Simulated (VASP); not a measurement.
# CrB4Mo (P6/mmm) in VASP: single point with LDA

Aim: the single point of CrB4Mo with LDA.

Program: VASP 6.6.1. These are calculated values, not measurements. Logs are shortened: lines on timing, memory, paths and dates and some standing lists are left out, and cuts for length are marked.

## Step 1: The cell of the first run

Symmetry: P6/mmm, No. 191, hexagonal system. Conventional cell: a = 3.019 Å, b = 3.019 Å, c = 6.262 Å, α = 90.00°, β = 90.00°, γ = 120.00°. Cr (site symmetry 6/mmm) has 12 B at 2.28 Å and 6 Cr at 3.02 Å and 2 Mo at 3.13 Å within 3.2 Å. B (site symmetry 3m) has 3 B at 1.74 Å and 3 Cr at 2.28 Å within 2.3 Å. Within 3.2 Å of Mo (site symmetry 6/mmm) lie 12 B at 2.41 Å and 6 Mo at 3.02 Å and 2 Cr at 3.13 Å.

## Step 2: Single point, LDA, collinear spin, ferromagnetic start

INCAR reads:

```
PREC = Accurate
ENCUT = 520
EDIFF = 1E-6
ISMEAR = -1
SIGMA = 0.1
LREAL = False
LASPH = True
NELM = 150
ALGO = Normal
ISIF = 2
LWAVE = False
LCHARG = False
ISPIN = 2
MAGMOM = 1.3 0 0 0 0 0
LORBIT = 11
LMAXMIX = 4
NBANDS = 32
```

KPOINTS reads:

```
Automatic mesh
0
Gamma
  14 14 6
```

POSCAR reads:

```
CrB4Mo
1.0
    3.0192118738      0.0000000000      0.0000000000
   -1.5096059369      2.6147141821      0.0000000000
    0.0000000000      0.0000000000      6.2615840000
Cr B Mo
1 4 1
Direct
    0.0000000000      0.0000000000      0.0000000000
    0.3333333300      0.6666666700      0.7653160000
    0.3333333300      0.6666666700      0.2346840000
    0.6666666700      0.3333333300      0.7653160000
    0.6666666700      0.3333333300      0.2346840000
    0.0000000000      0.0000000000      0.5000000000
```

Potentials or basis: VASP PAW LDA potentials, release 64 (Cr_pv, B, Mo_sv).

Started as:

```console
$ cat potpaw_LDA.64/Cr_pv/POTCAR potpaw_LDA.64/B/POTCAR potpaw_LDA.64/Mo_sv/POTCAR > POTCAR
$ mpirun -np 1 vasp_std > vasp.out
```

OUTCAR:

```text
PREC = Accurate
   ENCUT = 520
   EDIFF = 1E-6
   ISMEAR = -1
   LREAL = False
   LASPH = True
   NELM = 150
   ISIF = 2
   ISPIN = 2
   LORBIT = 11

 ion  position               nearest neighbor table
   1  0.000  0.000  0.000-   2 2.28   3 2.28   4 2.28   5 2.28   2 2.28   3 2.28   4 2.28   5 2.28
                             4 2.28   5 2.28   2 2.28   3 2.28   6 3.13   6 3.13
   2  0.333  0.667  0.765-   4 1.74   4 1.74   4 1.74   1 2.28   1 2.28   1 2.28   6 2.41   6 2.41
                             6 2.41
   3  0.333  0.667  0.235-   5 1.74   5 1.74   5 1.74   1 2.28   1 2.28   1 2.28   6 2.41   6 2.41
                             6 2.41
   4  0.667  0.333  0.765-   2 1.74   2 1.74   2 1.74   1 2.28   1 2.28   1 2.28   6 2.41   6 2.41
                             6 2.41
   5  0.667  0.333  0.235-   3 1.74   3 1.74   3 1.74   1 2.28   1 2.28   1 2.28   6 2.41   6 2.41
                             6 2.41
   6  0.000  0.000  0.500-   2 2.41   3 2.41   4 2.41   5 2.41   2 2.41   3 2.41   4 2.41   5 2.41
                             4 2.41   5 2.41   2 2.41   3 2.41   1 3.13   1 3.13

  LATTYP: Found a hexagonal cell.
 ALAT       =     3.0192118738
 C/A-ratio  =     2.0739134124

  Lattice vectors:

 A1 = (   3.0192118738,   0.0000000000,   0.0000000000)
 A2 = (  -1.5096059369,   2.6147141821,   0.0000000000)
 A3 = (   0.0000000000,   0.0000000000,   6.2615840000)

Analysis of symmetry for initial positions (statically):
=====================================================================
 Subroutine PRICEL returns:
 Original cell was already a primitive cell.

 Routine SETGRP: Setting up the symmetry group for a
 hexagonal supercell.

 Subroutine GETGRP returns: Found 24 space group operations
 (whereof 24 operations were pure point group operations)
 out of a pool of 24 trial point group operations.

The static configuration has the point symmetry D_6h.

Analysis of symmetry for dynamics (positions and initial velocities):
=====================================================================
 Subroutine PRICEL returns:
 Original cell was already a primitive cell.

 Routine SETGRP: Setting up the symmetry group for a
 hexagonal supercell.

 Subroutine GETGRP returns: Found 24 space group operations
 (whereof 24 operations were pure point group operations)
 out of a pool of 24 trial point group operations.

The dynamic configuration has the point symmetry D_6h.

Analysis of structural, dynamic, and magnetic symmetry:
=====================================================================
 Subroutine PRICEL returns:
 Original cell was already a primitive cell.

 Routine SETGRP: Setting up the symmetry group for a
 hexagonal supercell.

 Subroutine GETGRP returns: Found 24 space group operations
 (whereof 24 operations were pure point group operations)
 out of a pool of 24 trial point group operations.

The overall configuration has the point symmetry D_6h.

 Subroutine INISYM returns: Found 24 space group operations
 (whereof 24 operations are pure point group operations),
 and found     1 'primitive' translations

----------------------------------------------------------------------------------------

                                     Primitive cell

  volume of cell :      49.4313

  direct lattice vectors                    reciprocal lattice vectors
     3.019211874  0.000000000  0.000000000     0.331212264  0.191225490  0.000000000
    -1.509605937  2.614714182  0.000000000     0.000000000  0.382450979  0.000000000
     0.000000000  0.000000000  6.261584000     0.000000000  0.000000000  0.159703998

  length of vectors
     3.019211874  3.019211874  6.261584000     0.382450979  0.382450979  0.159703998

  position of ions in fractional coordinates (direct lattice)
     0.000000000  0.000000000  0.000000000
     0.333333330  0.666666670  0.765316000
     0.333333330  0.666666670  0.234684000
     0.666666670  0.333333330  0.765316000
     0.666666670  0.333333330  0.234684000
     0.000000000  0.000000000  0.500000000

  ion indices of the primitive-cell ions
   primitive index   ion index
                 1           1
                 2           2
[... 55 lines left out ...]
  0.285714  0.285714  0.000000      6.000000
  0.357143  0.285714  0.000000      6.000000
 [... further k-points ...]
   k-points           NKPTS =     96   k-points in BZ     NKDIM =     96   number of bands    NBANDS=     32
   number of dos      NEDOS =    301   number of ions     NIONS =      6
   total plane-waves  NPLWV =  27648
   dimension x,y,z NGX =    24 NGY =   24 NGZ =   48
   dimension x,y,z NGXF=    48 NGYF=   48 NGZF=   96
   ions per type =               1   4   1
   NGX,Y,Z   is equivalent  to a cutoff of  13.22, 13.22, 12.74 a.u.
   NGXF,Y,Z  is equivalent  to a cutoff of  26.43, 26.43, 25.49 a.u.
 SYSTEM =  unknown system
   PREC   = accura    normal or accurate (medium, high low for compatibility)
   ISTART =      0    job   : 0-new  1-cont  2-samecut
   ICHARG =      2    charge: 1-file 2-atom 10-const
   ISPIN  =      2    spin polarized calculation?
   LNONCOLLINEAR =      F non collinear calculations
   LSORBIT =      F    spin-orbit coupling
   LASPH  =      T    aspherical Exc in radial PAW
   ENCUT  =  520.0 eV  38.22 Ry    6.18 a.u.   5.61  5.61 11.64*2*pi/ulx,y,z
   NELM   =    150;   NELMIN=  2; NELMDL= -5     # of ELM steps
   EDIFF  = 0.1E-05   stopping-criterion for ELM
   LREAL  =      F    real-space projection
   EDIFFG = 0.1E-04   stopping-criterion for IOM
   NSW    =      0    number of steps for IOM
   IBRION =     -1    ionic relax: 0-MD 1-quasi-New 2-CG
   NFREE  =      0    steps in history (QN), initial steepest desc. (CG)
   ISIF   =      2    stress and relaxation
   ISYM   =      2    0-nonsym 1-usesym 2-fastsym
   POTIM  = 0.5000    time-step for ionic-motion
   TEBEG  =    0.0;   TEEND  =   0.0 temperature during run
   PSTRESS=    0.0 pullay stress
   NELECT =      38.0000    total number of electrons
   NUPDOWN=      -1.0000    fix difference up-down
   EMIN   =  10.00;   EMAX   =-10.00  energy-range for DOS
   EFERMI =   0.00;   METHOD = LEGACY
   ISMEAR =    -1;   SIGMA  =   0.10  broadening in eV -4-tet -1-fermi 0-gaus
   EFERMI_NEDOS =   21; number of points for ismear=-14 and -15
   IALGO  =     38    algorithm
   IMIX   =      4    mixing-type and parameters
     AMIX     =   0.40;   BMIX     =  1.00
     AMIX_MAG =   1.60;   BMIX_MAG =  1.00
  volume/ion in A,a.u.               =       8.24        55.60
  Fermi-wavevector in a.u.,A,eV,Ry     =   1.499692  2.834007 30.600531  2.249076
  Thomas-Fermi vector in A             =   2.611289
   LORBIT       =     11    0 simple, 1 ext, 2 COOP (PROOUT), +10 PAW based schemes
   GGA     = CA    functional components
   LHFCALC =     F    Hartree Fock is set to
   AEXX    =    0.0000 exact exchange contribution
   IVDW    =     0    specifies the selected vdW correction
   LEPSILON=     F    determine dielectric tensor
   LRPA    =     F    only Hartree local field effects (RPA)
 spin polarized calculation
  energy-cutoff  :      520.00
  volume of cell :       49.43
 maximum number of plane-waves:      1356
 NGX is ok and might be reduce to    24
   NGX = 11   NGY = 11   NGZ = 23

 number of electron      38.0000004 magnetization       0.0017249

 number of electron      38.0000004 magnetization      -0.0014817

 Free energy of the ion-electron system (eV)
  ---------------------------------------------------
  ext. energy  EPLUGINS =         0.00000000
  ---------------------------------------------------
  free energy    TOTEN  =       -54.70969613 eV

  energy without entropy =      -54.56803640  energy(sigma->0) =      -54.63886627

 E-fermi :  11.6722     XC(G=0): -13.5052

 val. band max:       11.6704818614   @ k =   0.0714   0.0714   0.1667
 cond. band min:      11.6743731467   @ k =   0.3571   0.2857   0.0000
 fundamental gap:      0.0038912853
 Fermi energy:        11.6722168014

 spin component 1

 k-point     1 :       0.0000    0.0000    0.0000
  band No.  band energies     occupation
      1     -49.9188      1.00000
      2     -31.6768      1.00000
      3     -31.4643      1.00000
      4     -31.4643      1.00000
      5     -24.4207      1.00000
      6     -23.8952      1.00000
[... 805 lines left out ...]
     30      21.0927      0.00000
     31      21.2239      0.00000

 [... further k-points ...]

 spin component 2

 k-point     1 :       0.0000    0.0000    0.0000
  band No.  band energies     occupation
      1     -49.9188      1.00000
      2     -31.6784      1.00000
      3     -31.4657      1.00000
      4     -31.4657      1.00000
      5     -24.4208      1.00000
      6     -23.8953      1.00000
[... 805 lines left out ...]
     30      21.0926      0.00000
     31      21.2238      0.00000

 [... further k-points ...]

 [bands above 31 left out]

------------------------ aborting loop because EDIFF is reached ----------------------------------------

  FORCE on cell =-STRESS in cart. coord.  units (eV):
  Direction    XX          YY          ZZ          XY          YZ          ZX
  --------------------------------------------------------------------------------------
  -------------------------------------------------------------------------------------
  Total       -4.4089002     -4.4089002     -4.4307788      0.0000000      0.0000000      0.0000000
  in kB     -142.9021716   -142.9021716   -143.6113058      0.0000000      0.0000000      0.0000000
  external PRESSURE =    -143.1385497 kB  Pullay stress =       0.0000000 kB

 VOLUME and BASIS-vectors are now :
 -----------------------------------------------------------------------------
  energy-cutoff  :      520.00
  volume of cell :       49.43
      direct lattice vectors                 reciprocal lattice vectors
     3.019211874  0.000000000  0.000000000     0.331212264  0.191225490  0.000000000
    -1.509605937  2.614714182  0.000000000     0.000000000  0.382450979  0.000000000
     0.000000000  0.000000000  6.261584000     0.000000000  0.000000000  0.159703998

 POSITION                                       TOTAL-FORCE (eV/Angst)
 -----------------------------------------------------------------------------------
      0.00000      0.00000      0.00000         0.000000      0.000000     -0.000000
     -0.00000      1.74314      4.79209         0.000000     -0.000000     -0.018737
     -0.00000      1.74314      1.46949         0.000000      0.000000      0.018737
      1.50961      0.87157      4.79209        -0.000000      0.000000     -0.018737
      1.50961      0.87157      1.46949        -0.000000      0.000000      0.018737
      0.00000      0.00000      3.13079         0.000000      0.000000     -0.000000
 -----------------------------------------------------------------------------------
    total drift:                                0.000000     -0.000000      0.000000

  FREE ENERGIE OF THE ION-ELECTRON SYSTEM (eV)
  ---------------------------------------------------
  free  energy   TOTEN  =       -54.7096961334 eV

  energy  without entropy=      -54.5680364047  energy(sigma->0) =      -54.63886627

 total charge

# of ion       s       p       d       tot
------------------------------------------
    1        0.271   6.353   4.437  11.060
    2        0.669   1.330   0.000   1.999
    3        0.669   1.330   0.000   1.999
    4        0.669   1.330   0.000   1.999
    5        0.669   1.330   0.000   1.999
    6        2.265   6.215   4.094  12.574
--------------------------------------------------
tot          5.212  17.887   8.531  31.630

 magnetization (x)

# of ion       s       p       d       tot
------------------------------------------
    1       -0.000  -0.000  -0.002  -0.002
    2       -0.000  -0.000   0.000  -0.000
    3       -0.000  -0.000   0.000  -0.000
    4       -0.000  -0.000   0.000  -0.000
    5       -0.000  -0.000   0.000  -0.000
    6       -0.000  -0.000  -0.000  -0.000
--------------------------------------------------
tot         -0.000  -0.000  -0.002  -0.002
```

Wall time 5.3 min (1 thread of AMD EPYC 7R43 (Zen 3), shared host); peak memory 0.3 GiB.

Results:

```yaml
Free_energy: -54.7097 eV
Pressure: -14.3 GPa
Largest_force: 0.019 eV/Å
Band_gap_on_the_k_mesh: zero (filled and empty bands overlap)
Net_moment: 0.00 μB per cell
Valence_electrons_inside_the_program's_atomic_spheres: Cr 11.06; B 2.00; Mo 12.57
```

Forces on the atoms (eV/Å):
```
Cr   0.000  0.000  0.000
B    0.000  0.000 -0.019
B    0.000  0.000  0.019
B    0.000  0.000 -0.019
B    0.000  0.000  0.019
Mo   0.000  0.000  0.000
```

Caveat: the cell stands under tension.
